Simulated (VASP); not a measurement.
# K4ZnP2 (P1) in VASP: further runs

The runs below take K4ZnP2 through single point, with PBEsol.

Everything below comes from runs of VASP 6.6.1. Logs are shortened: lines on timing, memory, paths and dates and some standing lists are left out, and cuts for length are marked.

### Step 1. Starting point

The typed cell holds 7 atoms: a = 9.436 Å, b = 9.436 Å, c = 9.436 Å, α = 35.48°, β = 35.48°, γ = 35.48°.

### Step 2. Single point, PBEsol

Contents of INCAR:

```
SYSTEM = K4ZnP2
PREC = Accurate ; ENCUT = 520
EDIFF = 1E-6 ; ISMEAR = -1
SIGMA = 0.05 ; LREAL = .False.
LASPH = .True. ; NELM = 80
ALGO = Fast ; ISIF = 2
LWAVE = .False. ; LCHARG = .True.
GGA = PS ; LELF = .True.
LVHAR = .True. ; NBANDS = 38
```

Contents of KPOINTS:

```
Automatic mesh
0
Gamma
  3 3 3
  0 0 0
```

Contents of POSCAR:

```
K4ZnP2
1.0
    2.8751803500      1.6599878400      8.8329843000
   -2.8751803500      1.6599878400      8.8329843000
    0.0000000000     -3.3199706000      8.8329852600
Zn P K
1 2 4
Direct
   -0.0252741843      0.0213959315      0.0213544504
    0.0556563130      0.0739066464      0.1268932734
    0.9790990337      0.9426293214      0.8473706669
    0.3636059618      0.3776075183      0.3801411265
    0.6262215570      0.5948026584      0.6313861182
    0.1951653729      0.2045505233      0.2034718401
    0.8297372415      0.7741612496      0.7696803073
```

Potentials or basis: VASP PAW PBE potentials, release 64 (Zn, P, K_sv).

The run is started by

```sh
$ cat potpaw_PBE.64/Zn/POTCAR potpaw_PBE.64/P/POTCAR potpaw_PBE.64/K_sv/POTCAR > POTCAR
$ mpirun -np 1 vasp_std > vasp.out
```

OUTCAR:

```text
SYSTEM = K4ZnP2
   PREC = Accurate
   ENCUT = 520
   EDIFF = 1E-6
   ISMEAR = -1
   LREAL = .False.
   LASPH = .True.
   NELM = 80
   ISIF = 2
   GGA = PS

 ion  position               nearest neighbor table
   1  0.975  0.021  0.021-   2 2.12   3 2.25   4 3.34
   2  0.056  0.074  0.127-   1 2.12   6 3.07   7 3.19
   3  0.979  0.943  0.847-   1 2.25   5 3.19   5 3.22   6 3.28
   4  0.364  0.378  0.380-   1 3.34   7 3.80
   5  0.626  0.595  0.631-   3 3.19   3 3.22
   6  0.195  0.205  0.203-   2 3.07   3 3.28   7 3.79   7 3.81
   7  0.830  0.774  0.770-   2 3.19   6 3.79   4 3.80   6 3.81

  LATTYP: Found a trigonal (rhomboedric) cell.
 ALAT       =     9.4363040073
 COS(alpha) =     0.8143237613

  Lattice vectors:

 A1 = (   2.8751803500,   1.6599878400,   8.8329843000)
 A2 = (  -2.8751803500,   1.6599878400,   8.8329843000)
 A3 = (   0.0000000000,  -3.3199706000,   8.8329852600)

Analysis of symmetry for initial positions (statically):
=====================================================================
 Subroutine PRICEL returns:
 Original cell was already a primitive cell.

 Routine SETGRP: Setting up the symmetry group for a
 trigonal (rhombohedral) supercell.

 Subroutine GETGRP returns: Found  1 space group operations
 (whereof  1 operations were pure point group operations)
 out of a pool of 12 trial point group operations.

The static configuration has the point symmetry C_1 .

Analysis of symmetry for dynamics (positions and initial velocities):
=====================================================================
 Subroutine PRICEL returns:
 Original cell was already a primitive cell.

 Routine SETGRP: Setting up the symmetry group for a
 trigonal (rhombohedral) supercell.

 Subroutine GETGRP returns: Found  1 space group operations
 (whereof  1 operations were pure point group operations)
 out of a pool of 12 trial point group operations.

The dynamic configuration has the point symmetry C_1 .

 Subroutine INISYM returns: Found  1 space group operations
 (whereof  1 operations are pure point group operations),
 and found     1 'primitive' translations

----------------------------------------------------------------------------------------

[... 91 lines left out ...]
   EDIFF  = 0.1E-05   stopping-criterion for ELM
   LREAL  =      F    real-space projection
   EDIFFG = 0.1E-04   stopping-criterion for IOM
   NSW    =      0    number of steps for IOM
   IBRION =     -1    ionic relax: 0-MD 1-quasi-New 2-CG
   NFREE  =      0    steps in history (QN), initial steepest desc. (CG)
   ISIF   =      2    stress and relaxation
   ISYM   =      2    0-nonsym 1-usesym 2-fastsym
   POTIM  = 0.5000    time-step for ionic-motion
   TEBEG  =    0.0;   TEEND  =   0.0 temperature during run
   PSTRESS=    0.0 pullay stress
   NELECT =      58.0000    total number of electrons
   NUPDOWN=      -1.0000    fix difference up-down
   EMIN   =  10.00;   EMAX   =-10.00  energy-range for DOS
   EFERMI =   0.00;   METHOD = LEGACY
   ISMEAR =    -1;   SIGMA  =   0.05  broadening in eV -4-tet -1-fermi 0-gaus
   EFERMI_NEDOS =   21; number of points for ismear=-14 and -15
   IALGO  =     68    algorithm
   IMIX   =      4    mixing-type and parameters
     AMIX     =   0.40;   BMIX     =  1.00
     AMIX_MAG =   1.60;   BMIX_MAG =  1.00
  volume/ion in A,a.u.               =      36.14       243.85
  Fermi-wavevector in a.u.,A,eV,Ry     =   1.002016  1.893536 13.660745  1.004036
  Thomas-Fermi vector in A             =   2.134476
   LORBIT       =      0    0 simple, 1 ext, 2 COOP (PROOUT), +10 PAW based schemes
   GGA     = PS    functional components
   LHFCALC =     F    Hartree Fock is set to
   AEXX    =    0.0000 exact exchange contribution
   IVDW    =     0    specifies the selected vdW correction
   LEPSILON=     F    determine dielectric tensor
   LRPA    =     F    only Hartree local field effects (RPA)
 non-spin polarized calculation
 RMM-DIIS sequential band-by-band and
  energy-cutoff  :      520.00
  volume of cell :      252.95
 maximum number of plane-waves:      6849
 NGX is ok and might be reduce to    70
   NGX = 35   NGY = 35   NGZ = 35

 number of electron      57.9999997 magnetization

 Free energy of the ion-electron system (eV)
  ---------------------------------------------------
  ext. energy  EPLUGINS =         0.00000000
  ---------------------------------------------------
  free energy    TOTEN  =       -19.88661570 eV

  energy without entropy =      -19.88651266  energy(sigma->0) =      -19.88656418

 E-fermi :   0.7716     XC(G=0):  -7.3560

 val. band max:        0.3222535259   @ k =   0.0000   0.0000   0.0000
 cond. band min:       1.0951717946   @ k =   0.0000   0.0000   0.0000
 fundamental gap:      0.7729182686
 Fermi energy:         0.7715771598

 k-point     1 :       0.0000    0.0000    0.0000
  band No.  band energies     occupation
      1     -30.1716      2.00000
      2     -30.0911      2.00000
      3     -30.0316      2.00000
      4     -29.9290      2.00000
      5     -13.8121      2.00000
      6     -13.7551      2.00000
[... 563 lines left out ...]
     37       5.1073      0.00000
     38       5.1944      0.00000

------------------------ aborting loop because EDIFF is reached ----------------------------------------

  FORCE on cell =-STRESS in cart. coord.  units (eV):
  Direction    XX          YY          ZZ          XY          YZ          ZX
  --------------------------------------------------------------------------------------
  -------------------------------------------------------------------------------------
  Total       -1.1632587     -1.4738973      0.1262399      0.1924715     -0.5226965      0.1563344
  in kB       -7.3681523     -9.3357569      0.7996116      1.2191264     -3.3107918      0.9902316
  external PRESSURE =      -5.3014325 kB  Pullay stress =       0.0000000 kB

 VOLUME and BASIS-vectors are now :
 -----------------------------------------------------------------------------
  energy-cutoff  :      520.00
  volume of cell :      252.95
      direct lattice vectors                 reciprocal lattice vectors
     2.875180350  1.659987840  8.832984300     0.173902135  0.100402452  0.037737320
    -2.875180350  1.659987840  8.832984300    -0.173902135  0.100402452  0.037737320
     0.000000000 -3.319970600  8.832985260     0.000000000 -0.200804881  0.037737377

 POSITION                                       TOTAL-FORCE (eV/Angst)
 -----------------------------------------------------------------------------------
      2.74100      1.58265      8.98735         0.392466      0.365088     -1.417489
     -0.05247     -0.20621      2.26527        -0.052505      0.071409      0.791556
      0.10486      0.37680     24.45941        -0.156470     -0.458899      0.122217
     -0.04026     -0.03165      9.90491         0.000544     -0.100290      0.111220
      0.09033     -0.06930     16.36231        -0.099554      0.250263     -0.043168
     -0.02698     -0.01200      5.32795         0.057473      0.121076      0.362253
      0.15979      0.10714     20.96578        -0.141954     -0.248647      0.073410
 -----------------------------------------------------------------------------------
    total drift:                               -0.000062     -0.002845     -0.002491

  FREE ENERGIE OF THE ION-ELECTRON SYSTEM (eV)
  ---------------------------------------------------
  free  energy   TOTEN  =       -19.8866156979 eV

  energy  without entropy=      -19.8865126578  energy(sigma->0) =      -19.88656418
```

OSZICAR:

```text
N       E                     dE             d eps       ncg     rms          rms(c)
DAV:   1     0.451664614280E+03    0.45166E+03   -0.25082E+04  1064   0.139E+03
DAV:   2     0.224429326217E+02   -0.42922E+03   -0.41562E+03  1148   0.379E+02
DAV:   3    -0.210766751268E+02   -0.43520E+02   -0.43341E+02  1508   0.109E+02
[... 16 lines left out ...]
RMM:  20    -0.198866087040E+02   -0.37564E-05   -0.34065E-05  1810   0.248E-02    0.832E-03
RMM:  21    -0.198866118697E+02   -0.31657E-05   -0.23821E-05  1707   0.214E-02    0.168E-03
RMM:  22    -0.198866135131E+02   -0.16434E-05   -0.15483E-05  1591   0.175E-02    0.392E-03
RMM:  23    -0.198866148186E+02   -0.13055E-05   -0.11682E-05  1557   0.152E-02    0.250E-03
RMM:  24    -0.198866156979E+02   -0.87936E-06   -0.81887E-06  1477   0.130E-02
   1 F= -.19886616E+02 E0= -.19886564E+02  d E =-.103040E-03
```

It took 8.6 min on 1 thread of Intel Xeon 6975P-C (Granite Rapids), shared host; peak memory 0.75 GiB.

What came out:

- Free energy: -19.8866 eV
- Pressure: -0.5 GPa
- Largest force: 1.515 eV/Å
- Band gap on the k mesh: 0.77 eV, direct

Forces in eV/Å, atoms in the order of the input:
```
Zn   0.392  0.365 -1.417
P   -0.053  0.071  0.792
P   -0.156 -0.459  0.122
K    0.001 -0.100  0.111
K   -0.100  0.250 -0.043
K    0.057  0.121  0.362
K   -0.142 -0.249  0.073
```

Levels at points of the mesh, in eV from the valence-band top:
```csv
k point,band 26,band 27,band 28,band 29,band 30,band 31,band 32,band 33
"(0.00, 0.00, 0.00)",-0.80,-0.74,-0.05,0.00,0.77,2.76,2.86,3.18
```

Caveat: the k mesh is coarse (spacing up to 0.43 Å⁻¹), so the values aren't converged; the PAW data sets were made with another functional, which shifts forces and pressure a little. As with any semilocal functional, this PBEsol gap is likely too small.

### Step 3. Single point, PBEsol

Contents of INCAR:

```
SYSTEM = K4ZnP2
ALGO = Fast
EDIFF = 1E-6
ENCUT = 520
GGA = PS
ISIF = 2
ISMEAR = -1
LASPH = .TRUE.
LCHARG = .TRUE.
LELF = .TRUE.
LREAL = .FALSE.
LVHAR = .TRUE.
LWAVE = .FALSE.
NBANDS = 38
NELM = 60
PREC = Accurate
SIGMA = 0.05
```

Contents of KPOINTS:

```
k-points
0
G
  3 3 3
  0 0 0
```

Contents of POSCAR:

```
K4ZnP2
1.0
    2.8751803500      1.6599878400      8.8329843000
   -2.8751803500      1.6599878400      8.8329843000
    0.0000000000     -3.3199706000      8.8329852600
Zn P K
1 2 4
Direct
   -0.0153325750      0.0176034459      0.0130021085
    0.0279088673      0.0864137190      0.1458115633
    0.9769757584      0.9434915980      0.8501977272
    0.3380638926      0.3625555736      0.3881593995
    0.6441907810      0.6127527532      0.6121521023
    0.2104973667      0.2116019930      0.1910651873
    0.8290173955      0.7599625969      0.7900423773
```

Potentials or basis: VASP PAW PBE potentials, release 64 (Zn, P, K_sv).

The run is started by

```sh
$ cat potpaw_PBE.64/Zn/POTCAR potpaw_PBE.64/P/POTCAR potpaw_PBE.64/K_sv/POTCAR > POTCAR
$ mpirun -np 1 vasp_std > vasp.out
```

Run time: 8.2 min. Hardware: 1 thread of Intel Xeon 6975P-C (Granite Rapids), shared host; peak memory 0.76 GiB.

Results (log left out):

- Free energy: -19.9179 eV
- Pressure: -0.9 GPa
- Largest force: 0.388 eV/Å
- Band gap on the k mesh: 0.80 eV, direct

Forces on the atoms (eV/Å):
```
Zn   0.186  0.069 -0.115
P    0.029  0.076 -0.130
P   -0.026 -0.225 -0.121
K    0.061  0.074  0.376
K   -0.130  0.079 -0.158
K    0.068  0.055  0.152
K   -0.187 -0.128 -0.004
```

Stress tensor (GPa, compression positive):
```
-0.84  0.11  0.00
 0.11 -0.97 -0.41
 0.00 -0.41 -0.83
```

Levels at points of the mesh, in eV from the valence-band top:
```tsv
k point	band 27	band 28	band 29	band 30	band 31	band 32
(0.00, 0.00, 0.00)	-0.76	-0.09	0.00	0.80	2.63	2.80
```

Caveat: the k mesh is coarse (spacing up to 0.43 Å⁻¹), so the values aren't converged; the PAW data sets were made with another functional, which shifts forces and pressure a little.

### Step 4. Single point, PBEsol

Contents of INCAR:

```
SYSTEM = K4ZnP2
  ALGO = Fast
  EDIFF = 1E-6
  ENCUT = 520
  GGA = PS
  ISIF = 2
  ISMEAR = -1
  LASPH = .TRUE.
  LCHARG = .TRUE.
  LELF = .TRUE.
  LREAL = .FALSE.
  LVHAR = .TRUE.
  LWAVE = .FALSE.
  NBANDS = 38
  NELM = 80
  PREC = Accurate
  SIGMA = 0.05
```

KPOINTS is that of step 3.

Contents of POSCAR:

```
K4ZnP2
1.0
    2.8751803500      1.6599878400      8.8329843000
   -2.8751803500      1.6599878400      8.8329843000
    0.0000000000     -3.3199706000      8.8329852600
Zn P K
1 2 4
Direct
    0.0106502463     -0.0023040715     -0.0053399423
    0.0101126342      0.0984138776      0.1445746809
    0.9445144690      0.9220696161      0.8921837692
    0.3384485899      0.3581878734      0.3958342456
    0.6461190927      0.6488145757      0.5759578543
    0.2442902891      0.2189496179      0.1751282414
    0.7892775330      0.7616736994      0.8328887570
```

The run is started by

```sh
$ cat potpaw_PBE.64/Zn/POTCAR potpaw_PBE.64/P/POTCAR potpaw_PBE.64/K_sv/POTCAR > POTCAR
$ mpirun -np 1 vasp_std > vasp.out
```

Run time: 10 min. Hardware: 1 thread of Intel Xeon 6975P-C (Granite Rapids), shared host; peak memory 0.76 GiB.

The run converged. Its results:

```yaml
Free_energy: -19.8957 eV
Pressure: -1.1 GPa
Largest_force: 1.108 eV/Å
Band_gap_on_the_k_mesh: 0.78 eV, direct
```

Forces on the atoms (eV/Å):
```
Zn  -0.290 -0.270  1.035
P    0.309  0.138 -0.585
P    0.085  0.191 -0.462
K    0.013  0.181  0.503
K    0.056 -0.247 -0.147
K   -0.044 -0.091 -0.211
K   -0.128  0.098 -0.133
```

Stress tensor (GPa, compression positive):
```
-1.06 -0.03 -0.02
-0.03 -1.26 -0.17
-0.02 -0.17 -1.10
```

Levels at points of the mesh, in eV from the valence-band top:
| k point | band 27 | band 28 | band 29 | band 30 | band 31 | band 32 |
| --- | --- | --- | --- | --- | --- | --- |
| (0.00, 0.00, 0.00) | -0.84 | -0.09 | 0.00 | 0.78 | 2.59 | 2.92 |

Caveat: the k mesh is coarse (spacing up to 0.43 Å⁻¹), so the values aren't converged; the PAW data sets were made with another functional, which shifts forces and pressure a little. As with any semilocal functional, this PBEsol gap is likely too small.
